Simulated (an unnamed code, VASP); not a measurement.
# Cross-check of Zr (Zirconium) between VASP and the unnamed code

Wanted: the spread between two codes on one cell, functional and k mesh. The cell is taken from a series of runs on this material, whose earlier steps may have relaxed, scaled, displaced or heated it; both programs get it as it stands.

Program: the unnamed code. Level of theory: plane waves, with VASP 6.6.1 beside it; PBE. Results are calculated unless marked as measured.

**1. Starting point**

Symmetry: P6_3/mmc, No. 194, hexagonal system. The conventional cell has a = 3.234 Å, b = 3.234 Å, c = 5.168 Å, α = 90.00°, β = 90.00°, γ = 120.00°. Nearest to Zr lie 12 Zr at 3.19 to 3.23 Å.

Structure file:

```
Zr
1.0
     3.23408    0.00000    0.00000
    -1.61704    2.80080    0.00000
     0.00000    0.00000    5.16765
Zr
2
Cartesian
  0.0000 1.8672 1.2919
  1.6170 0.9336 3.8757
```

**2. VASP: relaxation of cell and atoms, PBE**

The relaxed volume is the usual yardstick between codes: in a stiff, nearly cubic crystal its relative difference is about their pressure difference at one cell divided by the bulk modulus.

Lines of VASP's logs that name or quote its potential files are left out.

The input, INCAR:

```
SYSTEM = Zr
PREC = Accurate
ENCUT = 500
EDIFF = 1E-07
NELM = 120
ISMEAR = 1
SIGMA = 0.2
LREAL = .FALSE.
ALGO = Normal
GGA = PE
NBANDS = 18
LASPH = .TRUE.
LORBIT = 11
LWAVE = .FALSE.
LCHARG = .FALSE.
ISIF = 3
IBRION = 2
NSW = 80
EDIFFG = -0.005
GGA_COMPAT = .FALSE.
NELMIN = 4
KPAR = 2
```

The input, POSCAR:

```
Zr
1.0
    3.2340810000      0.0000000000      0.0000000000
   -1.6170410000      2.8007960000      0.0000000000
    0.0000000000      0.0000000000      5.1676550000
Zr
2
Direct
    0.3333335554      0.6666669047      0.2500000484
    0.6666669323      0.3333334523      0.7499999516
```

The input, KPOINTS:

```
Automatic mesh
0
Gamma
18 18 10
0 0 0
```

Potentials, in the order of the species: Zr_sv (PBE family, release 64).

On the command line:

```
> mpirun -np 2 vasp_std
```

Numbers of over 12 decimals in the logs are rounded to 6 here.

What it wrote:

```text
[banner, memory and clock lines left out]
running    2 mpi-ranks, on    1 nodes
 distrk:  each k-point on    1 cores,    2 groups
 distr:  one band on    1 cores,    1 groups

 POSCAR found type information on POSCAR Zr
 POSCAR found :  1 types and       2 ions
 LDA part: xc-table for (Slater+PW92), standard interpolation
 POSCAR, INCAR and KPOINTS ok, starting setup
 FFT: planning ... GRIDC
 FFT: planning ... GRID_SOFT
 FFT: planning ... GRID
 WAVECAR not read
 entering main loop
       N       E                     dE             d eps       ncg     rms          rms(c)
DAV:   1     0.210086374809E+03    0.21009E+03   -0.13149E+04  8008   0.128E+03
DAV:   2    -0.227917834055E+01   -0.21237E+03   -0.20913E+03  9438   0.374E+02
DAV:   3    -0.173953050525E+02   -0.15116E+02   -0.14990E+02 14470   0.721E+01
DAV:   4    -0.177468973682E+02   -0.35159E+00   -0.35128E+00  9406   0.117E+01
DAV:   5    -0.177588089458E+02   -0.11912E-01   -0.11906E-01 12096   0.143E+00    0.142E+01
DAV:   6    -0.171523810739E+02    0.60643E+00   -0.95909E-01  8636   0.774E+00    0.556E+00
DAV:   7    -0.170338550615E+02    0.11853E+00   -0.62150E-01 11336   0.543E+00    0.113E+00
DAV:   8    -0.170397898189E+02   -0.59348E-02   -0.39967E-02 10538   0.151E+00    0.284E-01
DAV:   9    -0.170399955658E+02   -0.20575E-03   -0.18393E-03  9820   0.406E-01    0.343E-02
DAV:  10    -0.170399492974E+02    0.46268E-04   -0.49521E-05 10966   0.428E-02    0.246E-02
DAV:  11    -0.170399494247E+02   -0.12727E-06   -0.10985E-05  8924   0.377E-02    0.322E-03
DAV:  12    -0.170399494693E+02   -0.44622E-07   -0.49268E-07  9418   0.456E-03
   1 F= -.17039949E+02 E0= -.17040708E+02  d E =-.170399E+02
[...]
2 F= -.17039955E+02 E0= -.17040704E+02  d E =-.535421E-05
[...]
3 F= -.17039956E+02 E0= -.17040708E+02  d E =-.646951E-05
 curvature:  -0.35 expect dE=-0.104E-05 dE for cont linesearch -0.373E-08
 trial: gam= 0.13877 g(F)=  0.635E-40 g(S)=  0.295E-05 ort = 0.438E-06 (trialstep = 0.941E+00)
 search vector abs. value=  0.342E-05
 bond charge predicted
       N       E                     dE             d eps       ncg     rms          rms(c)
DAV:   1    -0.170399709332E+02   -0.14934E-04   -0.76001E-04  8038   0.239E-01    0.230E-02
DAV:   2    -0.170399608194E+02    0.10114E-04   -0.25505E-05  8684   0.376E-02    0.102E-02
DAV:   3    -0.170399582031E+02    0.26163E-05   -0.12151E-05 11052   0.249E-02    0.427E-03
DAV:   4    -0.170399580818E+02    0.12128E-06   -0.34386E-07  9418   0.437E-03    0.254E-03
DAV:   5    -0.170399577469E+02    0.33487E-06   -0.61818E-08  4636   0.200E-03    0.530E-04
DAV:   6    -0.170399576750E+02    0.71922E-07   -0.18687E-08  4222   0.105E-03
   4 F= -.17039958E+02 E0= -.17040707E+02  d E =-.173620E-05
 trial-energy change:   -0.000002  1 .order   -0.000002   -0.000003   -0.000001
 step:   1.2815(harm=  1.2815)  dis= 0.00000  next Energy=   -17.039958 (dE=-0.193E-05)
 reached required accuracy - stopping structural energy minimisation
```

Parts of OUTCAR (step 2):

```text
ion  position               nearest neighbor table
   1  0.333  0.667  0.250-   2 3.19   2 3.19   2 3.19   2 3.19   2 3.19   2 3.19
   2  0.667  0.333  0.750-   1 3.19   1 3.19   1 3.19   1 3.19   1 3.19   1 3.19

  LATTYP: Found a hexagonal cell.
 ALAT       =     3.2340810000
 C/A-ratio  =     1.5978743266

 Subroutine GETGRP returns: Found 24 space group operations
 (whereof 12 operations were pure point group operations)

The static configuration has the point symmetry D_3d.
 The point group associated with its full space group is D_6h.

 Found    222 irreducible k-points:

   k-points           NKPTS =    222   k-points in BZ     NKDIM =    222   number of bands    NBANDS=     18

   dimension x,y,z NGX =    24 NGY =   24 NGZ =   40
   dimension x,y,z NGXF=    48 NGYF=   48 NGZF=   80

   ENCUT  =  500.0 eV  36.75 Ry    6.06 a.u.   5.90  5.90  9.42*2*pi/ulx,y,z

   NELECT =      24.0000    total number of electrons

 k-points in reciprocal lattice and weights: Automatic mesh
   0.00000000  0.00000000  0.00000000       0.000
   0.05555556 -0.00000000  0.00000000       0.002
   0.11111111 -0.00000000  0.00000000       0.002
   0.16666667 -0.00000000  0.00000000       0.002
   0.22222222 -0.00000000  0.00000000       0.002
   0.27777778  0.00000000  0.00000000       0.002
   0.33333333 -0.00000000  0.00000000       0.002
   0.38888889 -0.00000000  0.00000000       0.002
   0.44444444 -0.00000000  0.00000000       0.002
[...]
0.33333333  0.27777778  0.50000000       0.004
   0.33333333  0.33333333  0.50000000       0.001

 average (electrostatic) potential at core
       1 -74.6917       2 -74.6917

 E-fermi :   8.9546

 k-point     1 :       0.0000    0.0000    0.0000
  band No.  band energies     occupation
    ...
      6     -17.4345      2.00000
      7     -17.4226      2.00000
      8     -17.4226      2.00000
      9       3.2924      2.00000
     10       5.9205      2.00000
     11       9.8105     -0.00000
     12       9.8105     -0.00000
     13       9.9185     -0.00000
     14      10.0634     -0.00000
     15      10.4899     -0.00000
    ...

 k-point     2 :       0.0556   -0.0000    0.0000
  band No.  band energies     occupation
    ...
      6     -17.4444      2.00000
      7     -17.4384      2.00000
      8     -17.4253      2.00000
      9       3.3793      2.00000
     10       6.0009      2.00000
     11       9.5422     -0.00026
     12       9.8863     -0.00000
     13       9.8906     -0.00000
     14      10.1379     -0.00000
     15      10.4126     -0.00000
    ...

 k-point     3 :       0.1111   -0.0000    0.0000
  band No.  band energies     occupation
    ...
      6     -17.5065      2.00000
      7     -17.4502      2.00000
      8     -17.4336      2.00000
      9       3.6328      2.00000
     10       6.2276      2.00000
     11       9.1705     -0.06308
     12       9.4344     -0.00360
     13      10.1285     -0.00000
     14      10.1774     -0.00000
     15      10.4346     -0.00000
    ...

  Total       -0.0004448     -0.0004448      0.0027544      0.0000000      0.0000000      0.0000000
  in kB       -0.0152318     -0.0152318      0.0943293      0.0000000      0.0000000      0.0000000
  external PRESSURE =       0.0212885 kB  Pullay stress =       0.0000000 kB

  energy-cutoff  :      500.00
  volume of cell :       46.78
      direct lattice vectors                 reciprocal lattice vectors
     3.232783134  0.000000000 -0.000000000     0.309330988  0.178592404  0.000000000
    -1.616392066  2.799672015  0.000000000    -0.000000000  0.357184697  0.000000000
    -0.000000000 -0.000000000  5.168930914     0.000000000  0.000000000  0.193463603

 POSITION                                       TOTAL-FORCE (eV/Angst)
 -----------------------------------------------------------------------------------
      0.00000      1.86645      1.29223         0.000000      0.000000     -0.000000
      1.61639      0.93322      3.87670        -0.000000     -0.000000      0.000000
 -----------------------------------------------------------------------------------
    total drift:                               -0.000683     -0.000748     -0.000297

  FREE ENERGIE OF THE ION-ELECTRON SYSTEM (eV)
  ---------------------------------------------------
  free  energy   TOTEN  =       -17.0399576750 eV

  energy  without entropy=      -17.0422063019  energy(sigma->0) =      -17.04070722

 reached required accuracy - stopping structural energy minimisation

 total charge
# of ion       s       p       d       tot
------------------------------------------
    1        2.232   5.960   1.620   9.812
    2        2.232   5.960   1.620   9.812
--------------------------------------------------
tot          4.464  11.919   3.240  19.623

[... 3 further parts left out ...]
```

**3. The unnamed code: relaxation of cell and atoms, PBE**

The unnamed code runs on its PAW soft_1 files.

The same cell, functional, mesh and smearing now go to the unnamed code, which takes its cutoff from its data sets.

The input, input.yaml:

```yaml
crystal:
  lattice:
    - [3.2340810818, 0.0, 0.0]
    - [-1.6170405409, 2.8007963747, 0.0]
    - [0.0, 0.0, 5.1676549656]
  atoms:
    - { symbol: Zr, position: [0.3333333333, 0.6666666667, 0.25] }
    - { symbol: Zr, position: [0.6666666667, 0.3333333333, 0.75] }
kpoints:
  mp_grid: { grid: [18, 18, 10] }
hamiltonian:
  xc: pbe
  pseudopotentials: { kind: paw, paw: { folder: soft_1 } }
scf:
  occupations: { method: methfessel_paxton, width: 0.2 }
output:
  forces: true
  stress: true
  eigenvalues: true
relax:
  adjacent_minimum: "off"
  f_tol: 0.001
  max_steps: 60
  cell: { stress_tol: 0.01 }
```

On the command line:

```
> dft run input.yaml --threads 4 --pin off --max-ram 15360MiB --backend cpu --events-out ev --progress --plain --runs-dir out
```

What it wrote:

```text
Engine: dft, aarch64-unknown-linux-gnu
Pseudopotentials: kind: paw
Pseudopotential: Zr, paw, valence charge 12, recommended cutoff 420 eV (normal), soft_1/Zr.paw
Functional definition: PBE
  parameter kappa = 0.804
  parameter beta = 0.066725
  exchange = pbe_x(kappa = kappa, mu = beta*pi^2/3)
  correlation = pbe_c(beta = beta)
Crystal: 2 atoms, lattice volume = 46.809 Å³
Basis set: ecut = 420 eV, 941 PW (Γ), exchange–correlation on 48×48×72 points (8 copies of the dense FFT grid, shifted against one another)
Bands: 16, of which v1, the nominal top of the filled ones, is band 12 counted from 1 (11 counted from 0)
Symmetry: 24 space group operations
Space group: P63/mmc (ITA 194), of the structure as read, at distance tolerance 3.6e-5 Å
k-points: 222 of 3240
Non-local potential: Zr, projectors of the file, l = 0: 3, l = 1: 2, l = 2: 2, l = 3: 1
PAW form: soft (Blöchl's): semilocal exchange-correlation on the pseudo side does not see the compensation charge
PAW one-centre angular grid: Zr, 590 points (default); XC on 64 Gauss nodes
Initial density: superposition of atomic densities (chi_scale 0.1, normalization cell)
Initial wavefunctions: pseudopotential atomic-orbital guess
Functional: x = pbe(κ = 0.804, μ = 0.219515), c = pbe(β = 0.066725)
SCF iter   1: F=—  HF=-8367.890111 eV  |F-HF|=—  |Δ(HF+E_count)|=         —  Δρ=2.91e-2  dr2=5.13e-1  ethr=3.10e-3  ⟨swp⟩=4.9  Hψ=14723  notcnv=0
preconditioner: auto → Kerker (q_TF=auto, 2.441 Å⁻¹)  [metal: Δε(μ)=0.015 eV  Ē_g=3.255 eV  σ=0.200 eV  W_gap=0.06  n_scr=10 (ndim 8)  ℏωp=15.4 eV  f_vac=0.000  D(μ)=1.82/eV (n_scr^D=22)]
SCF iter   2: F=—  HF=-8367.770230 eV  |F-HF|=—  |Δ(HF+E_count)|=   1.20e-1  S|Δr|=    0.00e0  Δρ=1.77e-2  dr2=1.81e-1  ethr=2.14e-3  ⟨swp⟩=2.0  Hψ=5900  notcnv=0
SCF iter   3: F=—  HF=-8367.720318 eV  |F-HF|=—  |Δ(HF+E_count)|=   4.99e-2  S|Δr|=    0.00e0  Δρ=2.35e-3  dr2=1.82e-3  ethr=7.53e-4  ⟨swp⟩=3.0  Hψ=7076  notcnv=0
SCF iter   4: F=—  HF=-8367.720415 eV  |F-HF|=—  |Δ(HF+E_count)|=   9.71e-5  S|Δr|=    0.00e0  Δρ=3.73e-4  dr2=5.48e-5  ethr=7.58e-6  ⟨swp⟩=2.0  Hψ=6207  notcnv=0
SCF iter   5: F=—  HF=-8367.720414 eV  |F-HF|=—  |Δ(HF+E_count)|=   6.72e-7  S|Δr|=    0.00e0  Δρ=5.48e-5  dr2=9.08e-7  ethr=2.28e-7  ⟨swp⟩=2.0  Hψ=4400  notcnv=0
SCF iter   6: F=-8367.720414 eV  HF=-8367.720414 eV  |F-HF|=4.73e-9  |Δ(HF+E_count)|=   1.50e-7  S|Δr|=    0.00e0  Δρ=1.06e-5  dr2=4.15e-8  ethr=4.17e-10  ⟨swp⟩=5.0  Hψ=16159  notcnv=0
SCF 1 converged in 6 iterations: F = -8367.720414 eV  dr2 = 4.15e-8
  greatest PAW one-centre occupation: 0.997 electrons in one spin orbital (limit 2), on the Zr atom at site 1 (counted from 0), in its partial waves of l = 0
relax step   1: F+E_penalty+E_count = -8367.72041449 eV  Δ(F+E_penalty+E_count) = +0.000e0 eV  max|allowed force component| = 7.864e-17 eV/Å  Δτ_max = 0.0000 Å  P = -0.050 GPa  Ω = 46.809 Å³  (6 SCF iters, dr2 threshold 1.00e-7 eV, accepted)
[...]
relax step   2: F+E_penalty+E_count = -8367.72042175 eV  Δ(F+E_penalty+E_count) = -7.264e-6 eV  max|allowed force component| = 3.053e-16 eV/Å  Δτ_max = 0.0000 Å  P = +0.054 GPa  Ω = 46.755 Å³  energy of the carried Pulay correction = +1.963e-6 eV  (3 SCF iters, dr2 threshold 1.34e-8 eV, accepted)
[...]
relax step   3: F+E_penalty+E_count = -8367.72042526 eV  Δ(F+E_penalty+E_count) = -3.507e-6 eV  max|allowed force component| = 3.007e-16 eV/Å  Δτ_max = 0.0000 Å  P = +0.003 GPa  Ω = 46.781 Å³  energy of the carried Pulay correction = +1.014e-6 eV  (2 SCF iters, dr2 threshold 8.63e-9 eV, accepted)
[...]
relax step   4: F+E_penalty+E_count = -8367.72042434 eV  Δ(F+E_penalty+E_count) = +9.142e-7 eV  max|allowed force component| = 2.914e-16 eV/Å  Δτ_max = 0.0000 Å  P = +0.003 GPa  Ω = 46.781 Å³  stress off target by 8.33e-3 GPa  SCF on the basis re-selected at this cell (its energy is not comparable with the rows above)  (5 SCF iters)
basis re-selected at this cell: Δ(F+E_penalty+E_count) = +9.142e-7 eV, ΔP = +0.000 GPa vs the last step (what re-selecting the basis moved, of the pressure what is left beyond the Pulay correction that the steps carried, after the strain that the cell walked since its last selection, with what the two solves' SCF thresholds leave and, on support functions, any second-order correction that the steps lacked; it is no m [...]
SCF converged after 5 iterations
Stability not checked: this state was not tested for a lower state beside it, because cold or Methfessel-Paxton smearing, or corrected tetrahedra, fill the levels in a way that the test cannot read (fill_not_monotonic; see scf.lower_state_search)
Free energy (F): -8367.720424 eV
Harris-Foulkes:  -8367.720424 eV  (|F-HF|=3.64e-12)
Internal energy: -8367.722656 eV  (E = F + TS)
E sigma→0 (E₀):  -8367.720982 eV
Entropy (-TS):   0.002232 eV (1.116 meV/atom)
Fermi energy:    13.913381 eV
--- Per-component energies (eV) ---
  E_band       = -196.347268
  E_kinetic    = 630.954755
  E_local      = -1212.374774  (includes V_loc(G=0)·N_el)
  E_nonlocal   = 150.077530
  E_hartree    = 394.217456
  E_xc         = -308.941410
  E_vxc        = -365.010082  (∫ρ·V_xc dr)
  E_paw        = -5927.731389  (= ΣΔE_a)
  E_vpaw       = -188.429557  (= ΣTr[D̂ρ^β])
  E_aug_tail   = -0.000050  (compensation charges beyond the density's cutoff)
  E_ewald      = -2093.924773
  E_smearing   = 0.002232  (= −TS)
  E_closure    = -0.000000  (closes the sum)
  Σ components = -8367.720424   (vs F -8367.720424, Δ=0.00e0)
--- Forces (eV/Å), atoms counted from 1 ---
  atom   1  Zr     0.00000000    -0.00000000     0.00000000
  atom   2  Zr    -0.00000000     0.00000000    -0.00000000
  max |Σ_I F_I| component: 9.25e-18 eV/Å
--- Stress (GPa, compression-positive) ---
        0.000933       0.000000      -0.000000
        0.000000       0.000933       0.000000
       -0.000000       0.000000       0.008333
  P = ⅓ Tr σ = 0.0034 GPa (0.034 kbar)
--- Band table (eV; the first three rows and the last of 222) ---
  k-point 0: bands = [... 8 lower, 8.2603, 10.8826, 14.7679, 14.7679, 14.8754, 15.0236, 15.4473, 15.4473]
  k-point 1: bands = [... 8 lower, 8.3435, 10.8765, 14.7221, 14.7221, 14.8106, 14.8658, 15.3843, 15.3843]
  k-point 2: bands = [... 8 lower, 8.5861, 10.8364, 14.4912, 14.6306, 14.6374, 14.6374, 15.2228, 15.2228]
  k-point 221: bands = [... 8 lower, 12.4722, 12.4722, 12.6364, 12.6364, 13.8652, 13.8652, 15.9226, 15.9226]
--- Relaxed structure (3 steps of the walk, 3 accepted, 1 SCFs on fresh bases) ---
  F+E_penalty+E_count = -8367.72042434 eV   max|allowed force component| = 2.914e-16 eV/Å   (the final SCF, on the basis selected at the relaxed cell)
  cell:  # Å, volume = 46.7806 Å³
    - [3.232631, 0.0, 0]
    - [-1.616316, 2.799541, 0]
    - [0, 0, 5.169195]
  atoms:
    - { symbol: Zr, position: [0.333333, 0.666667, 0.250000] }
    - { symbol: Zr, position: [0.666667, 0.333333, 0.750000] }
```

Run time: 7.6 s. Hardware: 4 threads of Arm Neoverse V1, shared host; peak memory 0.45 GiB.

**4. Differences**

Known differences besides the potentials themselves: the cutoff is 420 eV in the unnamed code and 500 eV in VASP; the unnamed code adds a Pulay correction to the stress that steers its cell, VASP none. Total energies have different zeros and are not compared.

The two programs side by side:

```tsv
quantity	unnamed code	VASP	difference
volume (Å³)	46.78	46.78	+0.00 %
edge a after relaxation, in the typed setting (Å)	3.233	3.233	-0.01 %
edge c after relaxation, in the typed setting (Å)	5.169	5.169	+0.01 %
```

**5. Outcome**

| Property | Result |
| --- | --- |
| difference in edge a after relaxation, in the typed setting (relaxation of cell and atoms, PBE) | -0.0062 % |

The difference in edge a after relaxation, in the typed setting is -0.0062 % (relaxation of cell and atoms, PBE), within the 1.2 % picked in this series as the mark of a large difference, as far as the stopping tolerances let one tell. Such differences can come from data sets, numerical settings and the points named under the comparisons, not from the functional's error against experiment.

[Lines on the potential files, build, host, timing and source positions are cut from VASP's logs without a mark.]

[Logs are printed without paths, hosts, clocks, repeated set-up lines and the standing remarks that a program may print on its own settings, such as how far it seeks lower states.]

[Hosts, paths, dates, database ids (printed as entryN), source tags and the programs' standing remarks are cut or masked in the printed files.]

[VASP runs that did not converge can be left out without a line of their own.]
